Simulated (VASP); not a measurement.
## What goes wrong when the modes of SmS are computed with a bad input

Aim: see how common mistakes in a phonon run show up, on SmS. The starting structure is a computed structure from the Materials Project.

Calculated with VASP 6.6.1; Kohn-Sham DFT with plane waves and PAW; LDA+U (Sm f 6 eV).

**1. The structure**

Symmetry: Fm-3m, No. 225, cubic system. The conventional cell has a = 5.662 Å, b = 5.662 Å, c = 5.662 Å, α = 90.00°, β = 90.00°, γ = 90.00°. Nearest to Sm lie 6 S at 2.83 Å. Nearest to S lie 6 Sm at 2.83 Å. Farther neighbours and most contacts between anions are not listed.

Coordinates:

```cif
data_structure
_symmetry_space_group_name_H-M 'Fm-3m'
_symmetry_Int_Tables_number 225
_cell_length_a 5.6620
_cell_length_b 5.6620
_cell_length_c 5.6620
_cell_angle_alpha 90.000
_cell_angle_beta 90.000
_cell_angle_gamma 90.000
_cell_volume 181.51
loop_
_atom_site_label
_atom_site_type_symbol
_atom_site_symmetry_multiplicity
_atom_site_Wyckoff_symbol
_atom_site_fract_x
_atom_site_fract_y
_atom_site_fract_z
_atom_site_occupancy
Sm1 Sm 4 b 0.50000 0.00000 0.00000 1
S1 S 4 a 0.00000 0.00000 0.00000 1
```

**2. Reference modes**

The cell comes from a relaxation at this level, not shown (48.97 Å³).

Contents of INCAR:

```
SYSTEM = SmS
PREC = Accurate
ENCUT = 450
EDIFF = 1E-08
NELM = 150
ISMEAR = 0
SIGMA = 0.05
LREAL = .FALSE.
ALGO = Normal
GGA = CA
NBANDS = 21
ISPIN = 2
MAGMOM = 5 0
LDAU = .TRUE.
LDAUTYPE = 2
LDAUL = 3 -1
LDAUU = 6 0
LDAUJ = 0 0
LDAUPRINT = 1
LASPH = .TRUE.
LMAXMIX = 6
AMIX = 0.2
BMIX = 1E-04
AMIX_MAG = 0.8
BMIX_MAG = 1E-04
LORBIT = 11
LWAVE = .FALSE.
LCHARG = .FALSE.
KPAR = 4
IBRION = 6
NFREE = 2
POTIM = 0.015
NSW = 1
ISIF = 2
```

Contents of POSCAR:

```
SmS
1.0
    0.0000000000      2.9037478030      2.9037478030
    2.9037478030      0.0000000000      2.9037478030
    2.9037478030      2.9037478030      0.0000000000
Sm S
1 1
Direct
    0.5000000000      0.5000000000      0.5000000000
    0.0000000000      0.0000000000      0.0000000000
```

Contents of KPOINTS:

```
Automatic mesh
0
Gamma
10 10 10
0 0 0
```

The projector-augmented-wave data sets are Sm and S (PBE family, release 64).

Launch:

```console
$ mpirun -np 4 vasp_std
```

Log:

```text
[banner, memory and clock lines left out]
running    4 mpi-ranks, on    1 nodes
 distrk:  each k-point on    1 cores,    4 groups
 distr:  one band on    1 cores,    1 groups

 POSCAR found type information on POSCAR SmS
 POSCAR found :  2 types and       2 ions
|                                                                             |
|               ----> ADVICE to this user running VASP <----                  |
|                                                                             |
|     You enforced a specific xc type in the INCAR file but a different       |
|     [... a line on the potential file left out ...]
|     I HOPE YOU KNOW WHAT YOU ARE DOING!                                     |
|                                                                             |

 LDA part: xc-table for (Slater(with rela. corr.)+CA(PZ))
 , standard interpolation
 POSCAR, INCAR and KPOINTS ok, starting setup
 FFT: planning ... GRIDC
 FFT: planning ... GRID_SOFT
 FFT: planning ... GRID
 WAVECAR not read
 entering main loop
       N       E                     dE             d eps       ncg     rms          rms(c)
DAV:   1     0.130940025707E+03    0.13094E+03   -0.72445E+03  5328   0.347E+03
DAV:   2     0.889447991798E+01   -0.12205E+03   -0.10963E+03  5245   0.340E+02
DAV:   3    -0.815509205622E+01   -0.17050E+02   -0.16688E+02  6408   0.103E+02
DAV:   4    -0.102994018765E+02   -0.21443E+01   -0.20963E+01  7355   0.252E+01
DAV:   5    -0.104116478133E+02   -0.11225E+00   -0.11203E+00  6356   0.657E+00    0.314E+01
DAV:   6    -0.155308032550E+02   -0.51192E+01   -0.66873E+00  6625   0.348E+01    0.218E+01
DAV:   7    -0.156933890820E+02   -0.16259E+00   -0.19691E+00  5362   0.253E+01    0.146E+01
DAV:   8    -0.169194512834E+02   -0.12261E+01   -0.26631E+00  7581   0.167E+01    0.105E+01
DAV:   9    -0.172195743524E+02   -0.30012E+00   -0.19576E-01  6921   0.767E+00    0.780E+00
DAV:  10    -0.173589764148E+02   -0.13940E+00   -0.25193E-02  6833   0.413E+00    0.432E+00
DAV:  11    -0.174141418353E+02   -0.55165E-01   -0.17444E-02  7042   0.223E+00    0.225E+00
DAV:  12    -0.174429149156E+02   -0.28773E-01   -0.13738E-02  6555   0.231E+00    0.471E-01
DAV:  13    -0.174429794508E+02   -0.64535E-04   -0.11520E-03  7392   0.329E-01    0.381E-01
DAV:  14    -0.174443241314E+02   -0.13447E-02   -0.26089E-04  6839   0.286E-01    0.193E-01
DAV:  15    -0.174445009066E+02   -0.17678E-03   -0.53185E-05  7543   0.971E-02    0.180E-01
DAV:  16    -0.174449253604E+02   -0.42445E-03   -0.47875E-05  6614   0.138E-01    0.720E-02
DAV:  17    -0.174449249717E+02    0.38871E-06   -0.17345E-05  7428   0.473E-02    0.449E-02
DAV:  18    -0.174449265832E+02   -0.16116E-05   -0.38288E-06  7095   0.264E-02    0.351E-02
DAV:  19    -0.174449263815E+02    0.20172E-06   -0.43404E-07  7122   0.976E-03    0.240E-02
DAV:  20    -0.174449283178E+02   -0.19363E-05   -0.61963E-07  6896   0.145E-02    0.836E-03
DAV:  21    -0.174449284790E+02   -0.16113E-06   -0.55376E-08  5891   0.337E-03    0.146E-03
DAV:  22    -0.174449284745E+02    0.44633E-08   -0.25703E-08  4938   0.160E-03
   1 F= -.17444928E+02 E0= -.17444694E+02  d E =-.469852E-03  mag=     5.9925
[...]
2 F= -.17444511E+02 E0= -.17444277E+02  d E =-.467863E-03  mag=     5.9925
[...]
3 F= -.17444511E+02 E0= -.17444277E+02  d E =-.467865E-03  mag=     5.9925
[...]
4 F= -.17444512E+02 E0= -.17444278E+02  d E =-.467866E-03  mag=     5.9925
 Finite differences progress:
  Degree of freedom:   2/  2
  Displacement:        1/  2
  Total:               3/  4
 bond charge predicted
       N       E                     dE             d eps       ncg     rms          rms(c)
DAV:   1    -0.174397377391E+02    0.47746E-02   -0.63575E-01  8663   0.268E+00    0.244E-01
DAV:   2    -0.174447881307E+02   -0.50504E-02   -0.53082E-02 14988   0.194E+00    0.135E-01
DAV:   3    -0.174446644967E+02    0.12363E-03   -0.76937E-04 11718   0.135E-01    0.102E-01
DAV:   4    -0.174445113175E+02    0.15318E-03   -0.72814E-04 12923   0.145E-01    0.442E-02
DAV:   5    -0.174445157224E+02   -0.44049E-05   -0.12718E-04 12375   0.616E-02    0.362E-02
DAV:   6    -0.174445159671E+02   -0.24476E-06   -0.19679E-05 16089   0.295E-02    0.240E-02
DAV:   7    -0.174445120874E+02    0.38797E-05   -0.11308E-05 13674   0.214E-02    0.803E-03
DAV:   8    -0.174445123645E+02   -0.27707E-06   -0.27405E-06 12672   0.914E-03    0.484E-03
DAV:   9    -0.174445123342E+02    0.30217E-07   -0.35987E-07 15594   0.412E-03    0.328E-03
DAV:  10    -0.174445123387E+02   -0.44261E-08   -0.87848E-08 12567   0.171E-03
   5 F= -.17444512E+02 E0= -.17444278E+02  d E =-.467843E-03  mag=     5.9925
 Finite differences progress:
  Degree of freedom:   2/  2
  Displacement:        2/  2
  Total:               4/  4
```

Wall time 2.5 min (4 MPI ranks of Intel Xeon 6975P-C (Granite Rapids), shared host); peak memory 1.4 GiB.

The logs omit lines about the potential files and the build; timing stands in the text.

Parts of OUTCAR (step 2):

```text
ion  position               nearest neighbor table
   1  0.500  0.500  0.500-   2 2.90   2 2.90   2 2.90   2 2.90   2 2.90   2 2.90
   2  0.000  0.000  0.000-   1 2.90   1 2.90   1 2.90   1 2.90   1 2.90   1 2.90

  LATTYP: Found a face centered cubic cell.
 ALAT       =     5.8074956060

 Subroutine GETGRP returns: Found 48 space group operations
 (whereof 48 operations were pure point group operations)

The static configuration has the point symmetry O_h .

 Found     47 irreducible k-points:

   k-points           NKPTS =     47   k-points in BZ     NKDIM =     47   number of bands    NBANDS=     21

   dimension x,y,z NGX =    28 NGY =   28 NGZ =   28
   dimension x,y,z NGXF=    56 NGYF=   56 NGZF=   56

   ENCUT  =  450.0 eV  33.07 Ry    5.75 a.u.   7.10  7.10  7.10*2*pi/ulx,y,z

   NELECT =      22.0000    total number of electrons

 k-points in reciprocal lattice and weights: Automatic mesh
   0.00000000  0.00000000  0.00000000       0.001
   0.10000000  0.00000000  0.00000000       0.008
   0.20000000  0.00000000  0.00000000       0.008
   0.30000000  0.00000000  0.00000000       0.008
   0.40000000  0.00000000  0.00000000       0.008
   0.50000000  0.00000000  0.00000000       0.004
   0.10000000  0.10000000  0.00000000       0.006
   0.20000000  0.10000000  0.00000000       0.024
   0.30000000  0.10000000  0.00000000       0.024
[...]
-0.30000000  0.40000000  0.20000000       0.024
  -0.30000000  0.50000000  0.20000000       0.012

atom =   1  type =  1  l = 3

 onsite density matrix

spin component  1

  0.9552 -0.0000 -0.0088  0.0000 -0.0000  0.0000  0.0000
 -0.0000  0.0004  0.0000  0.0000 -0.0000  0.0000  0.0000
 -0.0088  0.0000  0.9597 -0.0000  0.0000  0.0000 -0.0000
  0.0000  0.0000 -0.0000  0.9484  0.0000  0.0000  0.0000
 -0.0000 -0.0000  0.0000  0.0000  0.9597 -0.0000  0.0088
  0.0000  0.0000  0.0000  0.0000 -0.0000  0.9665  0.0000
  0.0000  0.0000 -0.0000  0.0000  0.0088  0.0000  0.9552

spin component  2

  0.0026  0.0000  0.0012 -0.0000  0.0000 -0.0000 -0.0000
  0.0000  0.0000  0.0000  0.0000  0.0000  0.0000 -0.0000
  0.0012  0.0000  0.0019  0.0000  0.0000 -0.0000 -0.0000
 -0.0000  0.0000  0.0000  0.0035 -0.0000 -0.0000  0.0000
  0.0000  0.0000  0.0000 -0.0000  0.0019  0.0000 -0.0012
 -0.0000  0.0000 -0.0000 -0.0000  0.0000  0.0010 -0.0000
 -0.0000 -0.0000 -0.0000  0.0000 -0.0012 -0.0000  0.0026

 occupancies and eigenvectors

  o =  0.0000  v =  0.0000  0.0000  0.0000  0.0000  0.0000  0.0000  0.0000 -0.0000  1.0000  0.0000 -0.0000  0.0000 -0.0000  0.0000      0.0000  0.0000  0.0000  0.0000  0.0000  0.0000  0.0000  0.0000  0.0000  0.0000  0.0000  0.0000  0.0000  0.0000
  o =  0.0004  v =  0.0000 -1.0000  0.0000 -0.0000 -0.0000  0.0000  0.0000  0.0000  0.0000  0.0000  0.0000  0.0000  0.0000  0.0000      0.0000  0.0000  0.0000  0.0000  0.0000  0.0000  0.0000  0.0000  0.0000  0.0000  0.0000  0.0000  0.0000  0.0000
  o =  0.0010  v =  0.0000  0.0000  0.0000  0.0000  0.0000  0.0000  0.0000  0.0000 -0.0000 -0.0000 -0.0000  0.7906 -0.0000  0.6124      0.0000  0.0000  0.0000  0.0000  0.0000  0.0000  0.0000  0.0000  0.0000  0.0000  0.0000  0.0000  0.0000  0.0000
  o =  0.0010  v =  0.0000  0.0000  0.0000  0.0000  0.0000  0.0000  0.0000 -0.0061  0.0000  0.0078  0.0002  0.0000  1.0000  0.0000      0.0000  0.0000  0.0000  0.0000  0.0000  0.0000  0.0000  0.0000  0.0000  0.0000  0.0000  0.0000  0.0000  0.0000
  o =  0.0010  v =  0.0000  0.0000  0.0000  0.0000  0.0000  0.0000  0.0000 -0.6122  0.0000  0.7907 -0.0000  0.0000 -0.0099  0.0000      0.0000  0.0000  0.0000  0.0000  0.0000  0.0000  0.0000  0.0000  0.0000  0.0000  0.0000  0.0000  0.0000  0.0000
  o =  0.0035  v =  0.0000  0.0000  0.0000  0.0000  0.0000  0.0000  0.0000  0.7907  0.0000  0.6122 -0.0106 -0.0000  0.0000  0.0000      0.0000  0.0000  0.0000  0.0000  0.0000  0.0000  0.0000  0.0000  0.0000  0.0000  0.0000  0.0000  0.0000  0.0000
  o =  0.0035  v =  0.0000  0.0000  0.0000  0.0000  0.0000  0.0000  0.0000 -0.0084 -0.0000 -0.0065 -0.9999 -0.0000  0.0002  0.0000      0.0000  0.0000  0.0000  0.0000  0.0000  0.0000  0.0000  0.0000  0.0000  0.0000  0.0000  0.0000  0.0000  0.0000
  o =  0.0035  v =  0.0000  0.0000  0.0000  0.0000  0.0000  0.0000  0.0000  0.0000 -0.0000  0.0000 -0.0000  0.6124  0.0000 -0.7906      0.0000  0.0000  0.0000  0.0000  0.0000  0.0000  0.0000  0.0000  0.0000  0.0000  0.0000  0.0000  0.0000  0.0000
  o =  0.9484  v =  0.0000  0.0000  0.0000  0.0000 -0.6124 -0.0000  0.7906  0.0000  0.0000  0.0000  0.0000  0.0000  0.0000  0.0000      0.0000  0.0000  0.0000  0.0000  0.0000  0.0000  0.0000  0.0000  0.0000  0.0000  0.0000  0.0000  0.0000  0.0000
  o =  0.9484  v =  0.0000  0.0000 -0.0000 -1.0000 -0.0000  0.0003  0.0000  0.0000  0.0000  0.0000  0.0000  0.0000  0.0000  0.0000      0.0000  0.0000  0.0000  0.0000  0.0000  0.0000  0.0000  0.0000  0.0000  0.0000  0.0000  0.0000  0.0000  0.0000
  o =  0.9484  v = -0.7908  0.0000 -0.6121  0.0000 -0.0000  0.0000  0.0000  0.0000  0.0000  0.0000  0.0000  0.0000  0.0000  0.0000      0.0000  0.0000  0.0000  0.0000  0.0000  0.0000  0.0000  0.0000  0.0000  0.0000  0.0000  0.0000  0.0000  0.0000
  o =  0.9665  v =  0.0000  0.0000  0.0000  0.0003  0.0000  1.0000  0.0000  0.0000  0.0000  0.0000  0.0000  0.0000  0.0000  0.0000      0.0000  0.0000  0.0000  0.0000  0.0000  0.0000  0.0000  0.0000  0.0000  0.0000  0.0000  0.0000  0.0000  0.0000
  o =  0.9665  v =  0.6121  0.0000 -0.7908  0.0000 -0.0000  0.0000  0.0000  0.0000  0.0000  0.0000  0.0000  0.0000  0.0000  0.0000      0.0000  0.0000  0.0000  0.0000  0.0000  0.0000  0.0000  0.0000  0.0000  0.0000  0.0000  0.0000  0.0000  0.0000
  o =  0.9665  v =  0.0000  0.0000 -0.0000  0.0000 -0.7906  0.0000 -0.6124  0.0000  0.0000  0.0000  0.0000  0.0000  0.0000  0.0000      0.0000  0.0000  0.0000  0.0000  0.0000  0.0000  0.0000  0.0000  0.0000  0.0000  0.0000  0.0000  0.0000  0.0000

 average (electrostatic) potential at core
       1 -37.5988       2 -87.1712

 E-fermi :   4.0400

 spin component 1
 k-point     1 :       0.0000    0.0000    0.0000
  band No.  band energies     occupation
    ...
      7       1.5890      1.00000
      8       1.5890      1.00000
      9       3.2673      1.00000
     10       3.2673      1.00000
     11       3.2673      1.00000
     12       4.1841      0.00002
     13       4.1841      0.00002
     14       4.1842      0.00002
     15       5.6131      0.00000
     16       5.6142      0.00000
    ...

 k-point     2 :       0.1000    0.0000    0.0000
  band No.  band energies     occupation
    ...
     10       3.2466      1.00000
     11       3.2679      1.00000
     12       3.9595      0.98866
     13       4.0156      0.75522
     14       4.0164      0.74839
     15       5.6907      0.00000
     16       5.8305      0.00000
     17       5.8307      0.00000
     18       6.5266      0.00000
     19       7.0840      0.00000
    ...

 k-point     3 :       0.2000    0.0000    0.0000
  band No.  band energies     occupation
    ...
     10       3.2007      1.00000
     11       3.2695      1.00000
     12       3.6980      1.00000
     13       3.7703      1.00000
     14       3.7706      1.00000
     15       5.8712      0.00000
     16       6.3848      0.00000
     17       6.3848      0.00000
     18       7.6781      0.00000
     19       8.1576      0.00000
    ...

 k-point     4 :       0.3000    0.0000    0.0000
  band No.  band energies     occupation
    ...
     10       3.1559      1.00000
     11       3.2713      1.00000
     12       3.5491      1.00000
     13       3.6166      1.00000
     14       3.6167      1.00000
     15       6.2816      0.00000
     16       7.1911      0.00000
     17       7.1911      0.00000
     18       8.7404      0.00000
     19       8.9096      0.00000
    ...

 k-point     5 :       0.4000    0.0000    0.0000
  band No.  band energies     occupation
    ...
     10       3.1264      1.00000
     11       3.2727      1.00000
     12       3.4806      1.00000
     13       3.5422      1.00000
     14       3.5422      1.00000
     15       6.9607      0.00000
     16       8.1016      0.00000
     17       8.1018      0.00000
     18       8.7386      0.00000
     19       9.1427      0.00000
    ...

 k-point     6 :       0.5000    0.0000    0.0000
  band No.  band energies     occupation
    ...
     10       3.1163      1.00000
     11       3.2732      1.00000
     12       3.4616      1.00000
     13       3.5203      1.00000
     14       3.5204      1.00000
     15       7.6511      0.00000
     16       8.1630      0.00000
     17       8.6102      0.00000
     18       8.6103      0.00000
     19       9.1673      0.00000
    ...

  Total        0.0078732      0.0015029      0.0015029      0.0000000     -0.0000000      0.0000000
  in kB        0.2576052      0.0491731      0.0491731      0.0000000     -0.0000000      0.0000000
  external PRESSURE =       0.1186505 kB  Pullay stress =       0.0000000 kB

  energy-cutoff  :      450.00
  volume of cell :       48.97
      direct lattice vectors                 reciprocal lattice vectors
     0.000000000  2.903747803  2.903747803    -0.172191262  0.172191262  0.172191262
     2.903747803  0.000000000  2.903747803     0.172191262 -0.172191262  0.172191262
     2.903747803  2.903747803  0.000000000     0.172191262  0.172191262 -0.172191262

 POSITION                                       TOTAL-FORCE (eV/Angst)
 -----------------------------------------------------------------------------------
      2.90375      2.90375      2.90375        -0.055522      0.000000      0.000000
     -0.01500      0.00000      0.00000         0.055522      0.000000      0.000000
 -----------------------------------------------------------------------------------
    total drift:                               -0.000172     -0.000000     -0.000000

  FREE ENERGIE OF THE ION-ELECTRON SYSTEM (eV)
  ---------------------------------------------------
  free  energy   TOTEN  =       -17.4445123387 eV

  energy  without entropy=      -17.4440444961  energy(sigma->0) =      -17.44427842

 Eigenvectors and eigenvalues of the dynamical matrix
 ----------------------------------------------------

   1 f  =    5.852891 THz    36.774800 2PiTHz  195.231434 cm-1    24.205602 meV
             X         Y         Z           dx          dy          dz
      2.903748  2.903748  2.903748    -0.418914    0.000000   -0.000000
      0.000000  0.000000  0.000000     0.908026    0.000000   -0.000000

   2 f  =    5.852891 THz    36.774800 2PiTHz  195.231434 cm-1    24.205602 meV
             X         Y         Z           dx          dy          dz
      2.903748  2.903748  2.903748     0.000000   -0.418914   -0.000000
      0.000000  0.000000  0.000000    -0.000000    0.908026   -0.000000

   3 f  =    5.852891 THz    36.774800 2PiTHz  195.231434 cm-1    24.205602 meV
             X         Y         Z           dx          dy          dz
      2.903748  2.903748  2.903748     0.000000    0.000000   -0.418914
      0.000000  0.000000  0.000000     0.000000    0.000000    0.908026

   4 f/i=    0.002202 THz     0.013837 2PiTHz    0.073460 cm-1     0.009108 meV
             X         Y         Z           dx          dy          dz
      2.903748  2.903748  2.903748    -0.859514   -0.190832    0.222105
      0.000000  0.000000  0.000000    -0.396533   -0.088040    0.102467

   5 f/i=    0.002202 THz     0.013837 2PiTHz    0.073460 cm-1     0.009108 meV
             X         Y         Z           dx          dy          dz
      2.903748  2.903748  2.903748     0.196871   -0.886427    0.000246
      0.000000  0.000000  0.000000     0.090826   -0.408950    0.000113

   6 f/i=    0.002202 THz     0.013837 2PiTHz    0.073460 cm-1     0.009108 meV
             X         Y         Z           dx          dy          dz
      2.903748  2.903748  2.903748     0.216770    0.048388    0.880443
      0.000000  0.000000  0.000000     0.100006    0.022323    0.406189

 ELASTIC MODULI CONTR FROM IONIC RELAXATION (kBar)
 Direction    XX          YY          ZZ          XY          YZ          ZX
 --------------------------------------------------------------------------------
 XX           0.0000      0.0000      0.0000      0.0000      0.0000      0.0000
 YY           0.0000      0.0000      0.0000      0.0000      0.0000      0.0000
 ZZ           0.0000      0.0000      0.0000      0.0000      0.0000      0.0000
 XY           0.0000      0.0000      0.0000      0.0000      0.0000      0.0000
 YZ           0.0000      0.0000      0.0000      0.0000      0.0000      0.0000
 ZX           0.0000      0.0000      0.0000      0.0000      0.0000      0.0000
 --------------------------------------------------------------------------------

 total charge
# of ion       s       p       d       f       tot
--------------------------------------------------
    1        2.018   5.652   0.319   5.750  13.740
    2        1.311   2.427   0.000   0.000   3.738
--------------------------------------------------
tot          3.329   8.079   0.319   5.750  17.478

 magnetization (x)
# of ion       s       p       d       f       tot
--------------------------------------------------
    1       -0.012  -0.070   0.063   5.725   5.706
    2       -0.007  -0.056   0.000   0.000  -0.063
--------------------------------------------------
tot         -0.018  -0.126   0.063   5.725   5.643

[... 6 further parts left out ...]
```

The last energy, forces, stress and levels in OUTCAR belong to the last displaced cell, not to the cell of POSCAR. DFT+U on an f shell has many metastable occupations, and no search among them was made. The PAW data sets were made with PBE, a small mismatch for LDA.

Reference: the zone-centre mode is T1u 195.2 cm⁻¹.

[end of part 1 of 2]

[Lines on the potential files, build, host, timing and source positions are cut from VASP's logs without a mark.]

[Logs are printed without paths, hosts, clocks, repeated set-up lines and the standing remarks that a program may print on its own settings, such as how far it seeks lower states.]

[Hosts, paths, dates, database ids (printed as entryN), source tags and the programs' standing remarks are cut or masked in the printed files.]
